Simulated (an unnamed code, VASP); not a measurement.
# AlN: VASP beside the unnamed code

Aim: how closely do two programs agree when they are given the same cell, functional and k mesh? The cell is taken from a series of runs on this material, whose earlier steps may have relaxed, scaled, displaced or heated it; both programs get it as it stands.

Calculated with the unnamed code; plane waves, with VASP 6.6.1 beside it; LDA.

## 1. The structure

It takes space group Fm-3m (No. 225, cubic). Conventional cell: a = 4.010 Å, b = 4.010 Å, c = 4.010 Å, α = 90.00°, β = 90.00°, γ = 90.00°. Al has 6 N at 2.01 Å nearest. Nearest to N lie 6 Al at 2.01 Å. Farther neighbours and most contacts between anions are not listed.

Structure file:

```
Al N
1.0
    -2.00521    0.00000    2.00521
     0.00000    2.00521    2.00521
    -2.00521    2.00521    0.00000
Al N
1 1
Direct
  0.50000 0.50000 0.50000
  0.00000 0.00000 0.00000
```

## 2. VASP: relaxation of cell and atoms, LDA

The relaxed volume is the usual yardstick between codes: in a stiff, nearly cubic crystal its relative difference is about their pressure difference at one cell divided by the bulk modulus.

Lines of VASP's logs that name or quote its potential files are left out.

Input file INCAR:

```
SYSTEM = AlN
PREC = Accurate
ENCUT = 600
EDIFF = 1E-07
NELM = 120
ISMEAR = 0
SIGMA = 0.02
LREAL = .FALSE.
ALGO = Normal
GGA = CA
NBANDS = 10
LORBIT = 11
LWAVE = .FALSE.
LCHARG = .FALSE.
ISIF = 3
IBRION = 2
NSW = 80
EDIFFG = -0.005
LASPH = .TRUE.
GGA_COMPAT = .FALSE.
NELMIN = 4
EFERMI = MIDGAP
KPAR = 2
```

Input file POSCAR:

```
AlN
1.0
   -2.0052120000      0.0000000000      2.0052120000
    0.0000000000      2.0052120000      2.0052120000
   -2.0052120000      2.0052120000      0.0000000000
Al N
1 1
Direct
    0.5000000000      0.5000000000      0.5000000000
    0.0000000000      0.0000000000      0.0000000000
```

Input file KPOINTS:

```
Automatic mesh
0
Gamma
8 8 8
0 0 0
```

Potentials, in the order of the species: Al and N (LDA family, release 64).

The run is started by

```console
$ mpirun -np 2 vasp_std
```

Numbers of over 12 decimals in the logs are rounded to 6 here.

Output:

```text
[banner, memory and clock lines left out]
running    2 mpi-ranks, on    1 nodes
 distrk:  each k-point on    1 cores,    2 groups
 distr:  one band on    1 cores,    1 groups

 POSCAR found type information on POSCAR AlN
 POSCAR found :  2 types and       2 ions
 LDA part: xc-table for (Slater(with rela. corr.)+CA(PZ))
 , standard interpolation
 POSCAR, INCAR and KPOINTS ok, starting setup
 FFT: planning ... GRIDC
 FFT: planning ... GRID_SOFT
 FFT: planning ... GRID
 WAVECAR not read
 entering main loop
       N       E                     dE             d eps       ncg     rms          rms(c)
DAV:   1     0.603900116767E+01    0.60390E+01   -0.44496E+03   580   0.834E+02
DAV:   2    -0.174999626552E+02   -0.23539E+02   -0.22632E+02   712   0.125E+02
DAV:   3    -0.181309241815E+02   -0.63096E+00   -0.62880E+00   710   0.173E+01
DAV:   4    -0.181326914673E+02   -0.17673E-02   -0.17672E-02   670   0.102E+00
DAV:   5    -0.181326987201E+02   -0.72528E-05   -0.72527E-05   660   0.699E-02    0.777E+00
DAV:   6    -0.162894797675E+02    0.18432E+01   -0.84252E+00   596   0.164E+01    0.280E+00
DAV:   7    -0.162501956239E+02    0.39284E-01   -0.12377E-01   662   0.277E+00    0.171E+00
DAV:   8    -0.162309690050E+02    0.19227E-01   -0.12809E-02   598   0.113E+00    0.237E-01
DAV:   9    -0.162309015663E+02    0.67439E-04   -0.40616E-04   674   0.125E-01    0.144E-01
DAV:  10    -0.162309025568E+02   -0.99054E-06   -0.12767E-05   632   0.304E-02    0.207E-02
DAV:  11    -0.162309023690E+02    0.18782E-06   -0.20367E-07   684   0.429E-03    0.446E-03
DAV:  12    -0.162309023632E+02    0.58174E-08   -0.18337E-08   322   0.961E-04
   1 F= -.16230902E+02 E0= -.16230902E+02  d E =-.162309E+02
 curvature:   0.00 expect dE= 0.000E+00 dE for cont linesearch  0.000E+00
 trial: gam= 0.00000 g(F)=  0.180E-60 g(S)=  0.301E-03 ort = 0.000E+00 (trialstep = 0.100E+01)
 search vector abs. value=  0.301E-03
 bond charge predicted
       N       E                     dE             d eps       ncg     rms          rms(c)
DAV:   1    -0.162313361916E+02   -0.43382E-03   -0.11516E-02   594   0.913E-01    0.148E-01
DAV:   2    -0.162309131962E+02    0.42300E-03   -0.19447E-03   602   0.269E-01    0.345E-02
DAV:   3    -0.162309038597E+02    0.93366E-05   -0.41490E-05   622   0.555E-02    0.124E-02
DAV:   4    -0.162308999169E+02    0.39428E-05   -0.16449E-06   602   0.875E-03    0.528E-03
DAV:   5    -0.162308994591E+02    0.45782E-06   -0.31839E-07   590   0.377E-03    0.256E-03
DAV:   6    -0.162308994564E+02    0.27401E-08   -0.18500E-09   302   0.365E-04
   2 F= -.16230899E+02 E0= -.16230899E+02  d E =0.290682E-05
 trial-energy change:    0.000003  1 .order    0.000003   -0.000301    0.000307
 step:   0.4946(harm=  0.4946)  dis= 0.00000  next Energy=   -16.230977 (dE=-0.743E-04)
 bond charge predicted
       N       E                     dE             d eps       ncg     rms          rms(c)
DAV:   1    -0.162310881528E+02   -0.18869E-03   -0.29398E-03   590   0.462E-01    0.745E-02
DAV:   2    -0.162309801483E+02    0.10800E-03   -0.49361E-04   598   0.136E-01    0.175E-02
DAV:   3    -0.162309777988E+02    0.23495E-05   -0.10704E-05   616   0.282E-02    0.631E-03
DAV:   4    -0.162309768308E+02    0.96799E-06   -0.41959E-07   596   0.443E-03    0.270E-03
DAV:   5    -0.162309767277E+02    0.10313E-06   -0.79713E-08   308   0.191E-03    0.117E-03
DAV:   6    -0.162309767278E+02   -0.54172E-10   -0.20113E-09   292   0.407E-04
   3 F= -.16230977E+02 E0= -.16230977E+02  d E =-.743646E-04
 curvature:  -0.25 expect dE=-0.822E-10 dE for cont linesearch -0.822E-10
 trial: gam=-0.00105 g(F)=  0.659E-64 g(S)=  0.333E-09 ort = 0.316E-06 (trialstep = 0.899E+00)
 search vector abs. value=  0.100E-09
 reached required accuracy - stopping structural energy minimisation
```

Hardware: 2 MPI ranks of Intel Xeon Platinum 8488C (Sapphire Rapids), shared host.

Parts of OUTCAR (step 2):

```text
ion  position               nearest neighbor table
   1  0.500  0.500  0.500-   2 2.01   2 2.01   2 2.01   2 2.01   2 2.01   2 2.01
   2  0.000  0.000  0.000-   1 2.01   1 2.01   1 2.01   1 2.01   1 2.01   1 2.01

  LATTYP: Found a face centered cubic cell.
 ALAT       =     4.0104240000

 Subroutine GETGRP returns: Found 48 space group operations
 (whereof 48 operations were pure point group operations)

The static configuration has the point symmetry O_h .

 Found     29 irreducible k-points:

   k-points           NKPTS =     29   k-points in BZ     NKDIM =     29   number of bands    NBANDS=     10

   dimension x,y,z NGX =    24 NGY =   24 NGZ =   24
   dimension x,y,z NGXF=    48 NGYF=   48 NGZF=   48

   ENCUT  =  600.0 eV  44.10 Ry    6.64 a.u.   5.66  5.66  5.66*2*pi/ulx,y,z

   NELECT =       8.0000    total number of electrons

 k-points in reciprocal lattice and weights: Automatic mesh
   0.00000000  0.00000000  0.00000000       0.002
   0.12500000  0.00000000  0.00000000       0.016
   0.25000000  0.00000000  0.00000000       0.016
   0.37500000  0.00000000  0.00000000       0.016
   0.50000000  0.00000000  0.00000000       0.008
   0.12500000  0.12500000  0.00000000       0.012
   0.25000000  0.12500000  0.00000000       0.047
   0.37500000  0.12500000  0.00000000       0.047
   0.50000000  0.12500000  0.00000000       0.047
[...]
-0.37500000  0.50000000  0.12500000       0.023
  -0.25000000  0.50000000  0.25000000       0.012

 average (electrostatic) potential at core
       1 -67.0987       2 -56.5964

 E-fermi :  12.3396

 k-point     1 :       0.0000    0.0000    0.0000
  band No.  band energies     occupation
      1      -7.6103      2.00000
      2      10.0022      2.00000
      3      10.0022      2.00000
      4      10.0022      2.00000
      5      16.0979      0.00000
      6      22.0931      0.00000
      7      22.0931      0.00000
      8      22.0931      0.00000
      9      27.3777      0.00000
    ...

 k-point     2 :       0.1250    0.0000    0.0000
  band No.  band energies     occupation
      1      -7.2807      2.00000
      2       8.5150      2.00000
      3       9.8082      2.00000
      4       9.8082      2.00000
      5      16.8970      0.00000
      6      20.9614      0.00000
      7      22.5280      0.00000
      8      22.5280      0.00000
      9      25.8767      0.00000
    ...

 k-point     3 :       0.2500    0.0000    0.0000
  band No.  band energies     occupation
      1      -6.3389      2.00000
      2       5.6303      2.00000
      3       9.3879      2.00000
      4       9.3879      2.00000
      5      17.0816      0.00000
      6      21.2277      0.00000
      7      22.3016      0.00000
      8      22.3016      0.00000
      9      26.1831      0.00000
    ...

  Total        0.0000678      0.0000678      0.0000678      0.0000000     -0.0000000     -0.0000000
  in kB        0.0067199      0.0067199      0.0067199      0.0000000     -0.0000000     -0.0000000
  external PRESSURE =       0.0067199 kB  Pullay stress =       0.0000000 kB

  energy-cutoff  :      600.00
  volume of cell :       16.16
      direct lattice vectors                 reciprocal lattice vectors
    -2.006753771 -0.000000000  2.006753771    -0.249158620 -0.249158620  0.249158620
    -0.000000000  2.006753771  2.006753771     0.249158620  0.249158620  0.249158620
    -2.006753771  2.006753771  0.000000000    -0.249158620  0.249158620 -0.249158620

 POSITION                                       TOTAL-FORCE (eV/Angst)
 -----------------------------------------------------------------------------------
     -2.00675      2.00675      2.00675         0.000000      0.000000     -0.000000
      0.00000      0.00000      0.00000        -0.000000     -0.000000      0.000000
 -----------------------------------------------------------------------------------
    total drift:                                0.000000      0.000000     -0.000000

  FREE ENERGIE OF THE ION-ELECTRON SYSTEM (eV)
  ---------------------------------------------------
  free  energy   TOTEN  =       -16.2309767278 eV

  energy  without entropy=      -16.2309767278  energy(sigma->0) =      -16.23097673

 reached required accuracy - stopping structural energy minimisation

 total charge
# of ion       s       p       d       tot
------------------------------------------
    1        0.327   0.428   0.000   0.754
    2        1.204   2.643   0.000   3.847
--------------------------------------------------
tot          1.530   3.071   0.000   4.601

[... 3 further parts left out ...]
```

CONTCAR:

```
AlN
   1.00000000000000
    -2.0067537709326970   -0.0000000000000000    2.0067537709326970
    -0.0000000000000000    2.0067537709326970    2.0067537709326970
    -2.0067537709326970    2.0067537709326970    0.0000000000000000
  Al              N
     1     1
Direct
     0.5000000000000000    0.5000000000000000    0.5000000000000000
     0.0000000000000000    0.0000000000000000    0.0000000000000000
```

## 3. The unnamed code: relaxation of cell and atoms, LDA

The unnamed code runs on its default PAW (the set named soft_2) files.

The same cell, functional (in two slightly different forms), mesh and smearing now go to the unnamed code, which takes its cutoff from its data sets.

Input file input.yaml:

```yaml
crystal:
  lattice:
    - [-2.0052122935, 0.0, 2.0052122935]
    - [0.0, 2.0052122935, 2.0052122935]
    - [-2.0052122935, 2.0052122935, 0.0]
  atoms:
    - { symbol: Al, position: [0.5, 0.5, 0.5] }
    - { symbol: "N", position: [0.0, 0.0, 0.0] }
kpoints:
  mp_grid: { grid: [8, 8, 8] }
hamiltonian:
  xc: lda
scf:
  occupations: { method: gaussian, width: 0.02 }
output:
  forces: true
  stress: true
  eigenvalues: true
relax:
  adjacent_minimum: "off"
  f_tol: 0.003
  max_steps: 80
  cell: { stress_tol: 0.03 }
```

The run is started by

```console
$ dft run input.yaml --threads 2 --pin off --max-ram 4096MiB --backend cpu --events-out ev --progress --plain --runs-dir out
```

Output:

```text
Engine: dft, aarch64-unknown-linux-gnu
Pseudopotentials: kind: paw
Pseudopotential: Al, paw, valence charge 3, recommended cutoff 420 eV (normal), Al.paw
Pseudopotential: N, paw, valence charge 5, recommended cutoff 420 eV (normal), N.paw
Functional definition: SPW92
  exchange = slater_x
  correlation = pw_c
Crystal: 2 atoms, lattice volume = 16.125 Å³
Basis set: ecut = 420 eV, 331 PW (Γ)
Bands: 8, of which v1, the nominal top of the filled ones, is band 4 counted from 1 (3 counted from 0)
Symmetry: 48 space group operations
Space group: Fm-3m (ITA 225), of the structure as read, at distance tolerance 2.5e-5 Å
k-points: 29 of 512
Non-local potential: Al, projectors of the file, l = 0: 2, l = 1: 2, l = 2: 1
Non-local potential: N, projectors of the file, l = 0: 2, l = 1: 2, l = 2: 1
PAW form: soft (Blöchl's): semilocal exchange-correlation on the pseudo side does not see the compensation charge
PAW frozen core: Al, regenerated for the run's functional, and the local potential with it (the file was generated under x = pbe(κ = 0.804, μ = 0.219515), c = pbe(β = 0.066725))
PAW frozen core: N, regenerated for the run's functional, and the local potential with it (the file was generated under x = pbe(κ = 0.804, μ = 0.219515), c = pbe(β = 0.066725))
PAW one-centre angular grid: Al, 110 points (default); XC on 64 Gauss nodes
PAW one-centre angular grid: N, 110 points (default); XC on 64 Gauss nodes
Initial density: superposition of atomic densities (neutral atoms: chi_scale 0, normalization atom), corrected by the library's trained network
Initial wavefunctions: pseudopotential atomic-orbital guess
Functional: x = slater, c = lda
SCF iter   1: F=—  HF=-889.667822 eV  |F-HF|=—  |Δ(HF+E_count)|=         —  Δρ=9.87e-3  dr2=1.57e-2  ethr=1.77e-3  ⟨swp⟩=4.8  Hψ=1641  notcnv=0
preconditioner: auto → none  [insulator: Δε(μ)=4.573 eV  Ē_g=16.885 eV  σ=0.020 eV  W_gap=1.00  n_scr=0 (ndim 8)  ℏωp=26.2 eV  f_vac=0.000  D(μ)=0.00/eV (n_scr^D=0)  ε∞_Penn≈3.4]
SCF iter   2: F=—  HF=-889.662907 eV  |F-HF|=—  |Δ(HF+E_count)|=   4.92e-3  Δρ=4.61e-3  dr2=1.53e-3  ethr=1.97e-4  ⟨swp⟩=2.4  Hψ=613  notcnv=0
SCF iter   3: F=—  HF=-889.662393 eV  |F-HF|=—  |Δ(HF+E_count)|=   5.14e-4  Δρ=1.66e-3  dr2=1.65e-4  ethr=1.91e-5  ⟨swp⟩=2.4  Hψ=430  notcnv=0
SCF iter   4: F=—  HF=-889.662320 eV  |F-HF|=—  |Δ(HF+E_count)|=   7.27e-5  Δρ=1.69e-4  dr2=1.50e-6  ethr=2.06e-6  ⟨swp⟩=1.9  Hψ=312  notcnv=0
SCF iter   5: F=—  HF=-889.662321 eV  |F-HF|=—  |Δ(HF+E_count)|=   5.70e-7  Δρ=9.26e-6  dr2=4.72e-9  ethr=1.87e-8  ⟨swp⟩=2.0  Hψ=348  notcnv=0
SCF iter   6: F=-889.662321 eV  HF=-889.662321 eV  |F-HF|=6.48e-12  |Δ(HF+E_count)|=   1.30e-9  Δρ=5.97e-7  dr2=2.40e-11  ethr=5.90e-11  ⟨swp⟩=2.5  Hψ=916  notcnv=0
SCF 1 converged in 6 iterations: F = -889.662321 eV  dr2 = 2.40e-11
  greatest PAW one-centre occupation: 0.779 electrons in one spin orbital (limit 2), on the N atom at site 1 (counted from 0), in its partial waves of l = 0
relax step   1: F+E_penalty+E_count = -889.66232106 eV  Δ(F+E_penalty+E_count) = +0.000e0 eV  max|allowed force component| = 8.299e-31 eV/Å  Δτ_max = 0.0000 Å  P = +0.110 GPa  Ω = 16.125 Å³  (6 SCF iters, dr2 threshold 1.00e-7 eV, accepted)
[...]
relax step   2: F+E_penalty+E_count = -889.66230879 eV  Δ(F+E_penalty+E_count) = +1.227e-5 eV  max|allowed force component| = 6.245e-31 eV/Å  Δτ_max = 0.0000 Å  P = +0.058 GPa  Ω = 16.128 Å³  energy of the carried Pulay correction = -1.376e-5 eV  (2 SCF iters, dr2 threshold 3.00e-8 eV, accepted)
[...]
relax step   3: F+E_penalty+E_count = -889.66229392 eV  Δ(F+E_penalty+E_count) = +1.488e-5 eV  max|allowed force component| = 3.780e-31 eV/Å  Δτ_max = 0.0000 Å  P = +0.002 GPa  Ω = 16.132 Å³  energy of the carried Pulay correction = -2.926e-5 eV  (3 SCF iters, dr2 threshold 8.43e-9 eV, accepted)
[...]
relax step   4: F+E_penalty+E_count = -889.66229392 eV  Δ(F+E_penalty+E_count) = -3.145e-10 eV  max|allowed force component| = 4.684e-31 eV/Å  Δτ_max = 0.0000 Å  P = +0.004 GPa  Ω = 16.132 Å³  stress off target by 4.16e-3 GPa  SCF on the basis re-selected at this cell (its energy is not comparable with the rows above)  (4 SCF iters)
basis re-selected at this cell: Δ(F+E_penalty+E_count) = -3.145e-10 eV, ΔP = +0.002 GPa vs the last step (what re-selecting the basis moved, of the pressure what is left beyond the Pulay correction that the steps carried, after the strain that the cell walked since its last selection, with what the two solves' SCF thresholds leave and, on support functions, any second-order correction that the steps lacked; it is no  [...]
SCF converged after 4 iterations
Free energy (F): -889.662294 eV
Harris-Foulkes:  -889.662294 eV  (|F-HF|=1.14e-13)
Internal energy: -889.662294 eV  (E = F + TS)
E sigma→0 (E₀):  -889.662294 eV
Fermi energy:    13.637118 eV
--- Per-component energies (eV) ---
  E_band       = 38.942053
  E_kinetic    = 163.667926
  E_local      = -167.663555  (includes V_loc(G=0)·N_el)
  E_nonlocal   = 56.396568
  E_hartree    = 60.545019
  E_xc         = -102.438230
  E_vxc        = -110.047186  (∫ρ·V_xc dr)
  E_paw        = -561.800165  (= ΣΔE_a)
  E_vpaw       = -24.501829  (= ΣTr[D̂ρ^β])
  E_aug_tail   = 0.000091  (compensation charges beyond the density's cutoff)
  E_ewald      = -338.505708
  E_core_change = 0.135761  (= ΣΔE_core)
  E_smearing   = -0.000000  (= −TS)
  E_closure    = -0.000000  (closes the sum)
  Σ components = -889.662294   (vs F -889.662294, Δ=0.00e0)
--- Forces (eV/Å), atoms counted from 1 ---
  atom   1  Al    -0.00000000    -0.00000000     0.00000000
  atom   2  N      0.00000000     0.00000000     0.00000000
  max |Σ_I F_I| component: 3.45e-31 eV/Å
--- Stress (GPa, compression-positive) ---
        0.004157       0.000000       0.000000
        0.000000       0.004157      -0.000000
        0.000000      -0.000000       0.004157
  P = ⅓ Tr σ = 0.0042 GPa (0.042 kbar)
--- Band table (eV; the first three rows and the last of 29) ---
  k-point 0: bands = ["-6.3353", "11.2836", "11.2836", "11.2836", "17.3877", "23.3281", "23.3281", "23.3281"]
  k-point 1: bands = ["-6.0055", "9.7966", "11.0886", "11.0886", "18.1878", "22.2296", "23.7701", "23.7701"]
  k-point 2: bands = ["-5.0632", "6.9106", "10.6658", "10.6658", "18.3776", "22.5172", "23.5955", "23.5955"]
  k-point 28: bands = ["-1.6916", "5.4319", "5.4319", "7.2791", "19.4751", "22.0202", "22.0202", "23.6833"]
--- Relaxed structure (3 steps of the walk, 3 accepted, 1 SCFs on fresh bases) ---
  F+E_penalty+E_count = -889.66229392 eV   max|allowed force component| = 4.684e-31 eV/Å   (the final SCF, on the basis selected at the relaxed cell)
  cell:  # Å, volume = 16.1315 Å³
    - [-2.005466, 0, 2.005466]
    - [0, 2.005466, 2.005466]
    - [-2.005466, 2.005466, 0]
  atoms:
    - { symbol: Al, position: [0.5, 0.5, 0.5] }
    - { symbol: N, position: [0, 0, 0] }
```

The job ended after 1.8 s (2 threads of Arm Neoverse N1, shared host; peak memory 0.25 GiB).

Reading the cycles: dr2 is the Hartree energy of the density residual (eV), the measure of convergence; HF is the Harris–Foulkes estimate of the energy, which meets the free energy F at convergence.

## 4. Comparison

Known differences besides the potentials themselves: the two LDA forms differ slightly; the cutoff is 420 eV in the unnamed code and 600 eV in VASP; VASP's log shows a relativistic correction to its local exchange, the unnamed code's none; the unnamed code adds a Pulay correction to the stress that steers its cell, VASP none. Total energies have different zeros and are not compared.

Compared:

```
                                         quantity  unnamed  VASP  difference
                                      volume (Å³)   16.13  16.16     -0.19 %
edge a after relaxation, in the typed setting (Å)   2.836  2.838     -0.06 %
```

(Continued in part 2 of 2.)

[Lines on the potential files, build, host, timing and source positions are cut from VASP's logs without a mark.]

[Logs are printed without paths, hosts, clocks, repeated set-up lines and the standing remarks that a program may print on its own settings, such as how far it seeks lower states.]

[Hosts, paths, dates, database ids (printed as entryN), source tags and the programs' standing remarks are cut or masked in the printed files.]

[VASP runs that did not converge can be left out without a line of their own.]
